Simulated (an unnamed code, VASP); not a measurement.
# LiBr in two plane-wave programs, part 2 of 2

Wanted: the spread between two codes on one cell, functional and k mesh. The cell is taken from a series of VASP runs on this material, whose earlier steps may have relaxed, scaled or displaced it; both programs get it as it stands.

VASP 6.6.1 and the unnamed code.

So far: Set-up; VASP: zone-centre phonons, LDA.

## (3) the unnamed code: zone-centre phonons, LDA

Level of this step: the unnamed code beside VASP: Kohn-Sham DFT, plane waves, LDA (unnamed code).

The unnamed code runs on its default PAW (the set named soft_2) files.

The same cell, functional (in two slightly different forms) and mesh now go to the unnamed code, which takes its cutoff from its data sets.

input.yaml reads:

```yaml
crystal:
  lattice:
    - [0.0, 2.6544075579, 2.6544075579]
    - [2.6544075579, 0.0, 2.6544075579]
    - [2.6544075579, 2.6544075579, 0.0]
  atoms:
    - { symbol: Br, position: [0.5, 0.5, 0.5] }
    - { symbol: Li, position: [0.0, 0.0, 0.0] }
hamiltonian:
  xc: lda
  pseudopotentials: { kind: paw }
kpoints:
  mp_grid: { grid: [14, 14, 14] }
scf:
  occupations: { method: fixed }
phonons:
  method: dfpt
  qpoints: [[0, 0, 0]]
  dielectric: true
  rigid_motions: translations
```

Run with:

```console
$ dft run input.yaml --threads 4 --pin off --max-ram 9216MiB --backend cpu --events-out ev --progress --plain --runs-dir out
```

Numbers of over 12 decimals in the logs are rounded to 6 here.

The log of the run:

```text
Engine: dft, aarch64-unknown-linux-gnu
Pseudopotentials: kind: paw
Pseudopotential: Br, paw, valence charge 7, recommended cutoff 420 eV (normal), Br.paw
Pseudopotential: Li, paw, valence charge 3, recommended cutoff 420 eV (normal), Li.paw
Functional definition: SPW92
  exchange = slater_x
  correlation = pw_c
Crystal: 2 atoms, lattice volume = 37.405 Å³
Basis set: ecut = 420 eV, 725 PW (Γ), exchange–correlation on 54×54×54 points (8 copies of the dense FFT grid, shifted against one another)
Bands: 9, of which v1, the nominal top of the filled ones, is band 5 counted from 1 (4 counted from 0)
Symmetry: 48 space group operations
k-points: 244 of 2744 (irreducible under 8 space group operations, time reversal used)
Non-local potential: Br, projectors of the file, l = 0: 2, l = 1: 2, l = 2: 2
Non-local potential: Li, projectors of the file, l = 0: 3, l = 1: 2, l = 2: 1
PAW form: soft (Blöchl's): semilocal exchange-correlation on the pseudo side does not see the compensation charge
PAW frozen core: Br, regenerated for the run's functional, and the local potential with it (the file was generated under x = pbe(κ = 0.804, μ = 0.219515), c = pbe(β = 0.066725))
PAW one-centre angular grid: Br, 110 points (default); XC on 64 Gauss nodes
PAW one-centre angular grid: Li, 110 points (default); XC on 64 Gauss nodes
Initial density: superposition of atomic densities (neutral atoms: chi_scale 0, normalization atom), corrected by the library's trained network
Initial wavefunctions: pseudopotential atomic-orbital guess
Functional: x = slater, c = lda
SCF iter   1: F=—  HF=-2898.681570 eV  |F-HF|=—  |Δ(HF+E_count)|=         —  Δρ=5.13e-3  dr2=4.25e-3  ethr=1.77e-3  ⟨swp⟩=5.0  Hψ=13140  notcnv=0  defer=441
preconditioner: auto → none  [insulator: Δε(μ)=5.147 eV  Ē_g=13.289 eV  n_scr=8 (ndim 8)  ℏωp=17.2 eV  f_vac=0.000  ε∞_Penn≈2.7]
SCF iter   2: F=—  HF=-2898.677402 eV  |F-HF|=—  |Δ(HF+E_count)|=   4.17e-3  Δρ=2.32e-3  dr2=9.31e-4  ethr=4.25e-5  ⟨swp⟩=2.0  Hψ=5828  notcnv=0  defer=479
SCF iter   3: F=—  HF=-2898.676584 eV  |F-HF|=—  |Δ(HF+E_count)|=   8.18e-4  Δρ=1.58e-4  dr2=4.58e-6  ethr=9.31e-6  ⟨swp⟩=2.0  Hψ=3842  notcnv=0  defer=475
SCF iter   4: F=—  HF=-2898.676585 eV  |F-HF|=—  |Δ(HF+E_count)|=   4.43e-7  Δρ=2.27e-5  dr2=3.35e-7  ethr=4.58e-8  ⟨swp⟩=2.3  Hψ=3235  notcnv=0  defer=235
SCF iter   5: F=—  HF=-2898.676584 eV  |F-HF|=—  |Δ(HF+E_count)|=   3.69e-7  Δρ=5.81e-6  dr2=3.69e-9  ethr=3.35e-9  ⟨swp⟩=2.0  Hψ=3129  notcnv=0  defer=61
SCF iter   6: F=—  HF=-2898.676584 eV  |F-HF|=—  |Δ(HF+E_count)|=  4.94e-10  Δρ=1.24e-6  dr2=1.55e-10  ethr=3.69e-11  ⟨swp⟩=2.2  Hψ=2796  notcnv=0  defer=61
SCF iter   7: F=-2898.676584 eV  HF=-2898.676584 eV  |F-HF|=0.00e0  |Δ(HF+E_count)|=  8.19e-12  Δρ=2.48e-8  dr2=1.15e-13  ethr=1.00e-12  ⟨swp⟩=8.3  Hψ=12883  notcnv=0
SCF 1 converged in 7 iterations: F = -2898.676584 eV  dr2 = 1.15e-13
  greatest PAW one-centre occupation: 1.000 electrons in one spin orbital (limit 2), on the Li atom at site 1 (counted from 0), in its partial waves of l = 0
NSCF: frozen V_eff on 2 k-points
DFPT response loops at Γ: preconditioner auto → none (the input reference at scf.mixing.eps_inf says where Resta's filter doesn't serve); β = 0.50; Broyden in place of MSR1
SCF converged after 7 iterations
Free energy (F): -2898.676584 eV
Harris-Foulkes:  -2898.676584 eV  (|F-HF|=0.00e0)
Internal energy: -2898.676584 eV  (E = F + TS)
E sigma→0 (E₀):  -2898.676584 eV
Fermi energy:    2.788245 eV
--- Per-component energies (eV) ---
  E_band       = -94.653708
  E_kinetic    = 157.240509
  E_local      = -293.183732  (includes V_loc(G=0)·N_el)
  E_nonlocal   = 38.987850
  E_hartree    = 73.128028
  E_xc         = -273.162344
  E_vxc        = -120.353583  (∫ρ·V_xc dr)
  E_paw        = -2179.177914  (= ΣΔE_a)
  E_vpaw       = -23.600802  (= ΣTr[D̂ρ^β])
  E_aug_tail   = -0.000004  (compensation charges beyond the density's cutoff)
  E_ewald      = -422.715489
  E_core_change = 0.206511  (= ΣΔE_core)
  E_smearing   = -0.000000  (= −TS)
  E_closure    = 0.000000  (closes the sum)
  Σ components = -2898.676584   (vs F -2898.676584, Δ=0.00e0)
--- Band table (eV; the first three rows and the last of 244) ---
  k-point 0: bands = ["-40.4078", "-11.1125", "2.7792", "2.7792", "2.7792", "7.9329", "13.2418", "13.2418", "13.2418"]
  k-point 1: bands = ["-40.4077", "-11.0856", "2.5246", "2.7615", "2.7615", "8.1507", "12.8764", "13.2692", "13.2692"]
  k-point 2: bands = ["-40.4073", "-11.0086", "1.9062", "2.7131", "2.7131", "8.5820", "12.4242", "12.9404", "12.9404"]
  k-point 243: bands = ["-40.4049", "-10.2456", "-0.0458", "0.3970", "1.4062", "10.5922", "11.7464", "11.8113", "12.9618"]
--- Phonons (Γ-DFPT): 2 representative perturbations + reference, on 244 of 2744 k-points (Σ response iterations 7) ---
  k mesh reduced under 8 symmetry operations, with k and −k counted as one. Each operation leaves every solved perturbation unchanged. A smaller set is not considered because the run solves the response to a homogeneous field
  ASR residual: 3.009e-5 → 0.000e0 eV/Å²; symmetrization residual: 1.918e-7 eV/Å²
  ASR residual per site (eV/Å²): 3.01e-5 5.02e-6
  Γ frequencies (cm⁻¹): 0.00 0.00 0.00 196.46 196.46 196.46
  ε∞ (high-frequency dielectric tensor):
        3.691012    -0.000000     0.000000
        0.000000     3.691012    -0.000000
       -0.000000     0.000000     3.691012
  ε⁰ (static dielectric tensor: ions relaxed, cell fixed):
       11.532510     0.000000    -0.000000
        0.000000    11.532510     0.000000
       -0.000000     0.000000    11.532510
  ε⁰ − ε∞ (ionic part):
        7.841498     0.000000    -0.000000
        0.000000     7.841498     0.000000
       -0.000000     0.000000     7.841498
  softest optical mode at Γ: 196.46 cm⁻¹; the repairs (sum rule, projections) moved no ω² at Γ by more than (0.49 cm⁻¹)²
  Born effective charges Z* (e; rows j = field, columns β = displacement):
    site 0:
        -1.21208   -0.00000    0.00000
         0.00000   -1.21208    0.00000
         0.00000    0.00000   -1.21208
    site 1:
         1.21208    0.00000   -0.00000
        -0.00000    1.21208    0.00000
         0.00000   -0.00000    1.21208
  Z* charge neutrality: 1.517e-6 e pre-enforcement
  k-mesh period / interband length: 52.6 Å / 1.66 Å = 31.69 at k = (0.0000, 0.0000, -0.5000), direct gap 5.721 eV — 14 or more, which is no proof of convergence
  optical modes at Γ without the LO–TO term, one row a degenerate level:
      ω (cm⁻¹)  modes    IR ((D/Å)²/amu)
        196.46      3            15.9243
  optical modes at Γ + LO–TO along q̂ = [1.0000, 0.0000, 0.0000]:
      ω (cm⁻¹)  modes    IR ((D/Å)²/amu)
        196.46      2            10.6162
        347.27      1             5.3081
  optical modes at Γ + LO–TO along q̂ = [0.0000, 1.0000, 0.0000]:
      ω (cm⁻¹)  modes    IR ((D/Å)²/amu)
        196.46      2            10.6162
        347.27      1             5.3081
  optical modes at Γ + LO–TO along q̂ = [0.0000, 0.0000, 1.0000]:
      ω (cm⁻¹)  modes    IR ((D/Å)²/amu)
        196.46      2            10.6162
        347.27      1             5.3081
--- Phonons (arbitrary-q DFPT): 1 explicit q-point ---
  q = [0, 0, 0] (of the zone-centre solve; hermiticity 4.23e-7, symmetrization 9.46e-14): -0.00 -0.00 0.00 196.46 196.46 196.46
  sum rule: each row above includes the acoustic sum rule's correction from the zone centre's row sums; it moved no ω² by more than (0.44 cm⁻¹)²
```

Run time: 9.9 s. Hardware: 4 threads of Arm Neoverse V1, shared host; peak memory 0.54 GiB.

## (4) Side by side

Known differences besides the potentials themselves: the two LDA forms differ slightly; the cutoff is 420 eV in the unnamed code and 700 eV in VASP; VASP's log shows a relativistic correction to its local exchange, the unnamed code's none. Total energies have different zeros and are not compared.

Compared:

| quantity | unnamed code | VASP | difference |
| --- | --- | --- | --- |
| ε∞ xx | 3.69 | 3.69 | -0.07 % |
| ε∞ yy | 3.69 | 3.69 | -0.07 % |
| ε∞ zz | 3.69 | 3.69 | -0.07 % |
| Born charge of Br1 (mean of the diagonal) (e) | -1.21 | -1.21 | 0.00 |
| Born charge of Li2 (mean of the diagonal) (e) | 1.21 | 1.21 | 0.00 |
| optical mode 1 to 3 (cm⁻¹) | 196.5 | 196.1 | +0.16 % |

Modes are paired by rising frequency and degeneracy, not by their patterns, so a pair may still set unlike modes beside each other.

## (5) Other set-ups

Further runs change the set-up of one program: the unnamed code's method, potentials or start, or VASP's data sets, cutoff or form of LDA. The table gives the unnamed code less VASP for each quantity, since a change that brings one quantity closer may part another.

| run | optical mode 1 to 3 (%) |
| --- | --- |
| as above | 0.16 |
| unnamed code's all-electron LAPW method | 0.34 |

The further unnamed-code run took 21 s on 4 threads of Arm Neoverse V1, shared host.

## (6) Results

```yaml
r_m_s_difference_of_the_optical_zone_centre_modes_each_program_s_sorted_by_frequency_zone_centre_phonons_lda: 0.32 cm⁻¹
```

In words: The r.m.s. difference of the optical zone-centre modes, each program's sorted by frequency is 0.32 cm⁻¹ (zone-centre phonons, LDA). Zone-centre phonons, LDA, the unnamed code's all-electron LAPW method: the difference in optical mode 1 to 3 goes from 0.16 to 0.34 %. How closely two codes agree says nothing of how well the functional describes the real material.

[Lines on the potential files, build, host, timing and source positions are cut from VASP's logs without a mark.]

[Logs are printed without paths, hosts, clocks, repeated set-up lines and the standing remarks that a program may print on its own settings, such as how far it seeks lower states.]

[Hosts, paths, dates, database ids (printed as entryN), source tags and the programs' standing remarks are cut or masked in the printed files.]
